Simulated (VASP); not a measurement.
## Cr2CdS4: input slips in a magnetic run and what they do

Some runs on the magnet Cr2CdS4 get a fault in the input on purpose. Which of them show, and how? The starting structure is a measured crystal structure from the Crystallography Open Database. The reference starts from ferromagnetic moments.

Main program and level: VASP 6.6.1; Kohn-Sham DFT with plane waves and PAW; PBEsol.

**1. Starting point**

It takes space group Fd-3m (No. 227, cubic). The conventional cell has a = 10.217 Å, b = 10.217 Å, c = 10.217 Å, α = 90.00°, β = 90.00°, γ = 90.00°. Nearest to Cd lie 4 S at 2.47 Å. Cr has 6 S at 2.42 Å nearest. Nearest to S lie 3 Cr at 2.42 Å and 1 Cd at 2.47 Å. Farther neighbours and most contacts between anions are not listed.

Coordinates:

```cif
data_structure
_symmetry_space_group_name_H-M 'Fd-3m:1'
_symmetry_Int_Tables_number 227
_cell_length_a 10.2174
_cell_length_b 10.2174
_cell_length_c 10.2174
_cell_angle_alpha 90.000
_cell_angle_beta 90.000
_cell_angle_gamma 90.000
_cell_volume 1066.65
loop_
_atom_site_label
_atom_site_type_symbol
_atom_site_symmetry_multiplicity
_atom_site_Wyckoff_symbol
_atom_site_fract_x
_atom_site_fract_y
_atom_site_fract_z
_atom_site_occupancy
Cd1 Cd 8 a 0.25000 0.25000 0.25000 1
Cr1 Cr 16 d 0.37500 0.62500 0.37500 1
S1 S 32 e 0.63930 0.13930 0.36070 1
```

**2. Reference run**

The input, INCAR:

```
SYSTEM = Cr2CdS4
PREC = Accurate
ENCUT = 400
EDIFF = 1E-06
NELM = 150
ISMEAR = 0
SIGMA = 0.03
LREAL = .FALSE.
ALGO = Normal
GGA = PS
NBANDS = 81
ISPIN = 2
MAGMOM = 0 0 3 3 3 3 0 0 0 0 0 0 0 0
LMAXMIX = 4
LORBIT = 11
LWAVE = .FALSE.
LCHARG = .FALSE.
KPAR = 8
```

The input, POSCAR:

```
Cr2CdS4
1.0
    0.0000000000      5.1087000000      5.1087000000
    5.1087000000      0.0000000000      5.1087000000
    5.1087000000      5.1087000000      0.0000000000
Cd Cr S
2 4 8
Direct
    0.7500000000      0.7500000000      0.7500000000
    0.5000000000      0.5000000000      0.5000000000
    0.1250000000      0.6250000000      0.1250000000
    0.1250000000      0.1250000000      0.6250000000
    0.6250000000      0.1250000000      0.1250000000
    0.1250000000      0.1250000000      0.1250000000
    0.3607000000      0.3607000000      0.9179000000
    0.8893000000      0.3321000000      0.8893000000
    0.3607000000      0.3607000000      0.3607000000
    0.3321000000      0.8893000000      0.8893000000
    0.3607000000      0.9179000000      0.3607000000
    0.8893000000      0.8893000000      0.3321000000
    0.9179000000      0.3607000000      0.3607000000
    0.8893000000      0.8893000000      0.8893000000
```

The input, KPOINTS:

```
Automatic mesh
0
Gamma
4 4 4
0 0 0
```

The projector-augmented-wave data sets are Cd, Cr_pv and S (PBE family, release 64).

The run is started by

```bash
> mpirun -np 8 vasp_std
```

The program printed:

```text
[banner, memory and clock lines left out]
running    8 mpi-ranks, on    1 nodes
 distrk:  each k-point on    1 cores,    8 groups
 distr:  one band on    1 cores,    1 groups

 POSCAR found type information on POSCAR CdCrS
 POSCAR found :  3 types and      14 ions
|                                                                             |
|           W    W    AA    RRRRR   N    N  II  N    N   GGGG   !!!           |
|           W    W   A  A   R    R  NN   N  II  NN   N  G    G  !!!           |
|           W    W  A    A  R    R  N N  N  II  N N  N  G       !!!           |
|           W WW W  AAAAAA  RRRRR   N  N N  II  N  N N  G  GGG   !            |
|           WW  WW  A    A  R   R   N   NN  II  N   NN  G    G                |
|           W    W  A    A  R    R  N    N  II  N    N   GGGG   !!!           |
|                                                                             |
|     For optimal performance we recommend to set                             |
|       NCORE = 2 up to number-of-cores-per-socket                            |
|     NCORE specifies how many cores store one orbital (NPAR=cpu/NCORE).      |
|     This setting can greatly improve the performance of VASP for DFT.       |
|     The default, NCORE=1 might be grossly inefficient on modern             |
|     multi-core architectures or massively parallel machines. Do your        |
|     Unfortunately you need to use the default for GW and RPA                |
|     calculations (for HF NCORE is supported but not extensively tested      |
|     yet).                                                                   |
|                                                                             |

|                                                                             |
|               ----> ADVICE to this user running VASP <----                  |
|                                                                             |
|     You enforced a specific xc type in the INCAR file but a different       |
|     [... a line on the potential file left out ...]
|     I HOPE YOU KNOW WHAT YOU ARE DOING!                                     |
|                                                                             |

 LDA part: xc-table for (Slater+PW92), standard interpolation
 POSCAR, INCAR and KPOINTS ok, starting setup
 FFT: planning ... GRIDC
 FFT: planning ... GRID_SOFT
 FFT: planning ... GRID
 WAVECAR not read
 entering main loop
       N       E                     dE             d eps       ncg     rms          rms(c)
DAV:   1     0.106919967575E+04    0.10692E+04   -0.53122E+04  2896   0.120E+03
DAV:   2     0.945553183695E+01   -0.10597E+04   -0.10021E+04  2736   0.362E+02
DAV:   3    -0.935228576000E+02   -0.10298E+03   -0.10059E+03  3184   0.114E+02
DAV:   4    -0.967135998751E+02   -0.31907E+01   -0.31767E+01  3048   0.194E+01
DAV:   5    -0.967970144065E+02   -0.83415E-01   -0.83392E-01  3358   0.318E+00    0.316E+01
DAV:   6    -0.934202680921E+02    0.33767E+01   -0.74730E+01  3167   0.482E+01    0.301E+01
DAV:   7    -0.881062252125E+02    0.53140E+01   -0.30917E+01  3070   0.422E+01    0.162E+01
DAV:   8    -0.880080973292E+02    0.98128E-01   -0.40552E+00  2903   0.735E+00    0.690E+00
DAV:   9    -0.878886785028E+02    0.11942E+00   -0.74743E-01  3308   0.455E+00    0.205E+00
DAV:  10    -0.878818745355E+02    0.68040E-02   -0.13655E-01  2895   0.197E+00    0.845E-01
DAV:  11    -0.878815740359E+02    0.30050E-03   -0.12026E-02  3364   0.401E-01    0.436E-01
DAV:  12    -0.878820088934E+02   -0.43486E-03   -0.13446E-03  3139   0.141E-01    0.227E-01
DAV:  13    -0.878820988716E+02   -0.89978E-04   -0.11196E-04  3213   0.390E-02    0.119E-01
DAV:  14    -0.878821543900E+02   -0.55518E-04   -0.70796E-05  2855   0.296E-02    0.380E-02
DAV:  15    -0.878821607605E+02   -0.63705E-05   -0.18273E-05  3055   0.157E-02    0.143E-02
DAV:  16    -0.878821623545E+02   -0.15940E-05   -0.29684E-06  2418   0.555E-03    0.686E-03
DAV:  17    -0.878821635956E+02   -0.12411E-05   -0.98151E-07  1928   0.388E-03    0.348E-03
DAV:  18    -0.878821636622E+02   -0.66611E-07   -0.30169E-07  1696   0.171E-03
   1 F= -.87882164E+02 E0= -.87882164E+02  d E =-.172071E-14  mag=    12.0000
```

It took 3.3 min on 8 MPI ranks of AMD EPYC 7R43, shared host; peak memory 3.8 GiB.

Lines that name or quote the potential files are left out of all logs, and their timing lines are given in words.

Parts of OUTCAR (step 2):

```text
ion  position               nearest neighbor table
   1  0.750  0.750  0.750-  14 2.47  10 2.47  12 2.47   8 2.47
   2  0.500  0.500  0.500-   9 2.47   7 2.47  11 2.47  13 2.47
   3  0.125  0.625  0.125-   7 2.42  10 2.42  12 2.42  13 2.42   9 2.42  14 2.42
   4  0.125  0.125  0.625-   8 2.42  10 2.42  11 2.42  13 2.42   9 2.42  14 2.42
   5  0.625  0.125  0.125-   7 2.42   8 2.42  11 2.42  12 2.42   9 2.42  14 2.42
   6  0.125  0.125  0.125-   7 2.42   8 2.42  10 2.42  11 2.42  12 2.42  13 2.42
   7  0.361  0.361  0.918-   3 2.42   5 2.42   6 2.42   2 2.47
   8  0.889  0.332  0.889-   4 2.42   5 2.42   6 2.42   1 2.47
   9  0.361  0.361  0.361-   3 2.42   4 2.42   5 2.42   2 2.47
  10  0.332  0.889  0.889-   3 2.42   4 2.42   6 2.42   1 2.47
  11  0.361  0.918  0.361-   4 2.42   5 2.42   6 2.42   2 2.47
  12  0.889  0.889  0.332-   3 2.42   5 2.42   6 2.42   1 2.47
  13  0.918  0.361  0.361-   3 2.42   4 2.42   6 2.42   2 2.47
  14  0.889  0.889  0.889-   3 2.42   4 2.42   5 2.42   1 2.47

  LATTYP: Found a face centered cubic cell.
 ALAT       =    10.2174000000

 Subroutine GETGRP returns: Found 48 space group operations
 (whereof 24 operations were pure point group operations)

The static configuration has the point symmetry T_d .
 The point group associated with its full space group is O_h .

 Found      8 irreducible k-points:

   k-points           NKPTS =      8   k-points in BZ     NKDIM =      8   number of bands    NBANDS=     81

   dimension x,y,z NGX =    48 NGY =   48 NGZ =   48
   dimension x,y,z NGXF=    96 NGYF=   96 NGZF=   96

   ENCUT  =  400.0 eV  29.40 Ry    5.42 a.u.  11.78 11.78 11.78*2*pi/ulx,y,z

   NELECT =     120.0000    total number of electrons

 k-points in reciprocal lattice and weights: Automatic mesh
   0.00000000  0.00000000  0.00000000       0.016
   0.25000000  0.00000000  0.00000000       0.125
   0.50000000  0.00000000  0.00000000       0.062
   0.25000000  0.25000000  0.00000000       0.094
   0.50000000  0.25000000  0.00000000       0.375
  -0.25000000  0.25000000  0.00000000       0.188
   0.50000000  0.50000000  0.00000000       0.047
  -0.25000000  0.50000000  0.25000000       0.094

 average (electrostatic) potential at core
       1 -36.6258       2 -36.6258       3 -71.3793       4 -71.3793       5 -71.3793
       6 -71.3793       7 -86.6323       8 -86.6323       9 -86.6323      10 -86.6323
      11 -86.6323      12 -86.6323      13 -86.6323      14 -86.6323

 E-fermi :   4.7625

 spin component 1
 k-point     1 :       0.0000    0.0000    0.0000
  band No.  band energies     occupation
    ...
     62       3.9425      1.00000
     63       3.9425      1.00000
     64       4.2543      1.00000
     65       4.2543      1.00000
     66       4.2543      1.00000
     67       6.7780      0.00000
     68       6.7780      0.00000
     69       6.7780      0.00000
     70       6.8813      0.00000
     71       6.8813      0.00000
    ...

 k-point     2 :       0.2500    0.0000    0.0000
  band No.  band energies     occupation
    ...
     62       3.9380      1.00000
     63       3.9462      1.00000
     64       4.1983      1.00000
     65       4.3615      1.00000
     66       4.3615      1.00000
     67       6.1625      0.00000
     68       6.4598      0.00000
     69       6.4598      0.00000
     70       6.5632      0.00000
     71       6.5632      0.00000
    ...

 k-point     3 :       0.5000    0.0000    0.0000
  band No.  band energies     occupation
    ...
     62       4.1716      1.00000
     63       4.1716      1.00000
     64       4.2023      1.00000
     65       4.2597      1.00000
     66       4.2597      1.00000
     67       5.9013      0.00000
     68       6.1924      0.00000
     69       6.1924      0.00000
     70       6.2654      0.00000
     71       6.2654      0.00000
    ...

 k-point     4 :       0.2500    0.2500    0.0000
  band No.  band energies     occupation
    ...
     62       4.0183      1.00000
     63       4.0329      1.00000
     64       4.0329      1.00000
     65       4.5155      1.00000
     66       4.5155      1.00000
     67       5.8540      0.00000
     68       6.2286      0.00000
     69       6.2286      0.00000
     70       6.2636      0.00000
     71       6.7231      0.00000
    ...

 k-point     5 :       0.5000    0.2500    0.0000
  band No.  band energies     occupation
    ...
     62       4.1251      1.00000
     63       4.1608      1.00000
     64       4.2322      1.00000
     65       4.4790      1.00000
     66       4.5387      1.00000
     67       5.7269      0.00000
     68       5.8276      0.00000
     69       5.9439      0.00000
     70       6.1638      0.00000
     71       6.3392      0.00000
    ...

 k-point     6 :      -0.2500    0.2500    0.0000
  band No.  band energies     occupation
    ...
     62       4.0242      1.00000
     63       4.0579      1.00000
     64       4.2038      1.00000
     65       4.2483      1.00000
     66       4.5971      1.00000
     67       5.9838      0.00000
     68       6.1324      0.00000
     69       6.2066      0.00000
     70       6.2411      0.00000
     71       6.2932      0.00000
    ...

  Total       -4.0350016     -4.0350016     -4.0350016      0.0000000      0.0000000      0.0000000
  in kB      -24.2433762    -24.2433762    -24.2433762      0.0000000      0.0000000      0.0000000
  external PRESSURE =     -24.2433762 kB  Pullay stress =       0.0000000 kB

  energy-cutoff  :      400.00
  volume of cell :      266.66
      direct lattice vectors                 reciprocal lattice vectors
     0.000000000  5.108700000  5.108700000    -0.097872257  0.097872257  0.097872257
     5.108700000  0.000000000  5.108700000     0.097872257 -0.097872257  0.097872257
     5.108700000  5.108700000  0.000000000     0.097872257  0.097872257 -0.097872257

 POSITION                                       TOTAL-FORCE (eV/Angst)
 -----------------------------------------------------------------------------------
      7.66305      7.66305      7.66305        -0.000000     -0.000000     -0.000000
      5.10870      5.10870      5.10870        -0.000000     -0.000000     -0.000000
      3.83152      1.27717      3.83152        -0.000000     -0.000000     -0.000000
      3.83152      3.83152      1.27717        -0.000000     -0.000000     -0.000000
      1.27717      3.83152      3.83152        -0.000000     -0.000000     -0.000000
      1.27717      1.27717      1.27717        -0.000000     -0.000000     -0.000000
      6.53198      6.53198      3.68542         0.335237      0.335237     -0.335237
      6.23977      9.08633      6.23977        -0.335237      0.335237     -0.335237
      3.68542      3.68542      3.68542        -0.335237     -0.335237     -0.335237
      9.08633      6.23977      6.23977         0.335237     -0.335237     -0.335237
      6.53198      3.68542      6.53198         0.335237     -0.335237      0.335237
      6.23977      6.23977      9.08633        -0.335237     -0.335237      0.335237
      3.68542      6.53198      6.53198        -0.335237      0.335237      0.335237
      9.08633      9.08633      9.08633         0.335237      0.335237      0.335237
 -----------------------------------------------------------------------------------
    total drift:                                0.000000      0.000000      0.000000

  FREE ENERGIE OF THE ION-ELECTRON SYSTEM (eV)
  ---------------------------------------------------
  free  energy   TOTEN  =       -87.8821636622 eV

  energy  without entropy=      -87.8821636622  energy(sigma->0) =      -87.88216366

 total charge
# of ion       s       p       d       tot
------------------------------------------
    1        0.453   0.372   9.545  10.369
    2        0.453   0.372   9.545  10.369
    3        0.280   6.281   4.062  10.623
    4        0.280   6.281   4.062  10.623
    5        0.280   6.281   4.062  10.623
    6        0.280   6.281   4.062  10.623
    7        1.321   2.389   0.000   3.710
    8        1.321   2.389   0.000   3.710
    9        1.321   2.389   0.000   3.710
   10        1.321   2.389   0.000   3.710
   11        1.321   2.389   0.000   3.710
   12        1.321   2.389   0.000   3.710
   13        1.321   2.389   0.000   3.710
   14        1.321   2.389   0.000   3.710
--------------------------------------------------
tot         12.589  44.979  35.336  92.905

 magnetization (x)
# of ion       s       p       d       tot
------------------------------------------
    1        0.015   0.015  -0.003   0.027
    2        0.015   0.015  -0.003   0.027
    3        0.038   0.040   2.845   2.922
    4        0.038   0.040   2.845   2.922
    5        0.038   0.040   2.845   2.922
    6        0.038   0.040   2.845   2.922
    7       -0.005  -0.072   0.000  -0.077
    8       -0.005  -0.072   0.000  -0.077
    9       -0.005  -0.072   0.000  -0.077
   10       -0.005  -0.072   0.000  -0.077
   11       -0.005  -0.072   0.000  -0.077
   12       -0.005  -0.072   0.000  -0.077
   13       -0.005  -0.072   0.000  -0.077
   14       -0.005  -0.072   0.000  -0.077
--------------------------------------------------
tot          0.137  -0.383  11.373  11.127

[... 6 further parts left out ...]
```

The PAW data sets were made with PBE, which is usual practice but a small mismatch for other functionals. At this level the cell is under a tension of 2.4 GPa, so at these settings it is away from equilibrium.

Reference: the moments inside the Cr spheres have a mean size of 2.92 μB, and the cell carries 12.00 μB, with a gap of 0.32 eV on the mesh.

**3. Run with a smearing far too wide**

A slip made on purpose: a smearing far too wide. Against step 2 the input has ISMEAR = -1 and SIGMA = 0.8 (also changed: NELM).

Changes to INCAR since step 2:

```diff
@@ -4,5 +4,5 @@
 EDIFF = 1E-06
-NELM = 150
-ISMEAR = 0
-SIGMA = 0.03
+NELM = 60
+ISMEAR = -1
+SIGMA = 0.8
 LREAL = .FALSE.
```

POSCAR is that of step 2.

KPOINTS is that of step 2.

The run is started by

```bash
> mpirun -np 8 vasp_std
```

The program printed:

```text
[banner, memory and clock lines left out]
running    8 mpi-ranks, on    1 nodes
[...]
[... a notice as in an earlier step ...]

 [... a notice as in an earlier step ...]

 LDA part: xc-table for (Slater+PW92), standard interpolation
 POSCAR, INCAR and KPOINTS ok, starting setup
[...]
entering main loop
       N       E                     dE             d eps       ncg     rms          rms(c)
DAV:   1     0.106223312131E+04    0.10622E+04   -0.53122E+04  2896   0.120E+03
DAV:   2     0.195089643555E+01   -0.10603E+04   -0.10060E+04  2736   0.363E+02
DAV:   3    -0.101475655064E+03   -0.10343E+03   -0.10021E+03  3184   0.114E+02
DAV:   4    -0.104782000369E+03   -0.33063E+01   -0.32817E+01  3048   0.195E+01
[...]
DAV:  19    -0.960639279839E+02   -0.18104E-04   -0.44248E-05  2755   0.265E-02    0.874E-03
DAV:  20    -0.960639295206E+02   -0.15367E-05   -0.28704E-06  1959   0.486E-03    0.429E-03
DAV:  21    -0.960639301230E+02   -0.60236E-06   -0.16658E-06  1620   0.408E-03
   1 F= -.96063930E+02 E0= -.85658593E+02  d E =-.208107E+02  mag=    -0.0001
```

Wall time 97 s (8 MPI ranks); peak memory 3.8 GiB.

Parts of OUTCAR (step 3):

```text
  Total       -3.8769020     -3.8769020     -3.8769020      0.0000000     -0.0000000      0.0000000
  in kB      -23.2934710    -23.2934710    -23.2934710      0.0000000     -0.0000000      0.0000000
  external PRESSURE =     -23.2934710 kB  Pullay stress =       0.0000000 kB

 POSITION                                       TOTAL-FORCE (eV/Angst)
 -----------------------------------------------------------------------------------
      7.66305      7.66305      7.66305        -0.000000     -0.000000     -0.000000
      5.10870      5.10870      5.10870        -0.000000     -0.000000     -0.000000
      3.83152      1.27717      3.83152        -0.000000     -0.000000     -0.000000
      3.83152      3.83152      1.27717        -0.000000     -0.000000     -0.000000
      1.27717      3.83152      3.83152        -0.000000     -0.000000     -0.000000
      1.27717      1.27717      1.27717        -0.000000     -0.000000     -0.000000
      6.53198      6.53198      3.68542         0.328536      0.328536     -0.328536
      6.23977      9.08633      6.23977        -0.328536      0.328536     -0.328536
      3.68542      3.68542      3.68542        -0.328536     -0.328536     -0.328536
      9.08633      6.23977      6.23977         0.328536     -0.328536     -0.328536
      6.53198      3.68542      6.53198         0.328536     -0.328536      0.328536
      6.23977      6.23977      9.08633        -0.328536     -0.328536      0.328536
      3.68542      6.53198      6.53198        -0.328536      0.328536      0.328536
      9.08633      9.08633      9.08633         0.328536      0.328536      0.328536
 -----------------------------------------------------------------------------------
    total drift:                                0.000000      0.000000      0.000000

  FREE ENERGIE OF THE ION-ELECTRON SYSTEM (eV)
  ---------------------------------------------------
  free  energy   TOTEN  =       -96.0639301230 eV

  energy  without entropy=      -75.2532560909  energy(sigma->0) =      -85.65859311

 magnetization (x)
# of ion       s       p       d       tot
------------------------------------------
    1       -0.000  -0.000   0.000  -0.000
    2       -0.000  -0.000   0.000  -0.000
    3        0.000   0.000   0.000   0.000
    4        0.000   0.000   0.000   0.000
    5        0.000   0.000   0.000   0.000
    6        0.000   0.000   0.000   0.000
    7        0.000  -0.000   0.000  -0.000
    8        0.000  -0.000   0.000  -0.000
    9        0.000  -0.000   0.000  -0.000
   10        0.000  -0.000   0.000  -0.000
   11        0.000  -0.000   0.000  -0.000
   12        0.000  -0.000   0.000  -0.000
   13        0.000  -0.000   0.000  -0.000
   14        0.000  -0.000   0.000  -0.000
--------------------------------------------------
tot          0.000  -0.000   0.001   0.001

[... 2 parts as in an earlier step ...]

[... 1 further part left out ...]
[key lines of the parts left out:]
E-fermi :   5.0801
```

A smearing far too wide: the moments inside the Cr spheres have a mean size of 0.00 μB, and the cell carries 0.00 μB, with no gap.

[end of part 1 of 2]

[Lines on the potential files, build, host, timing and source positions are cut from VASP's logs without a mark.]

[Logs are printed without paths, hosts, clocks, repeated set-up lines and the standing remarks that a program may print on its own settings, such as how far it seeks lower states.]

[Hosts, paths, dates, database ids (printed as entryN), source tags and the programs' standing remarks are cut or masked in the printed files.]
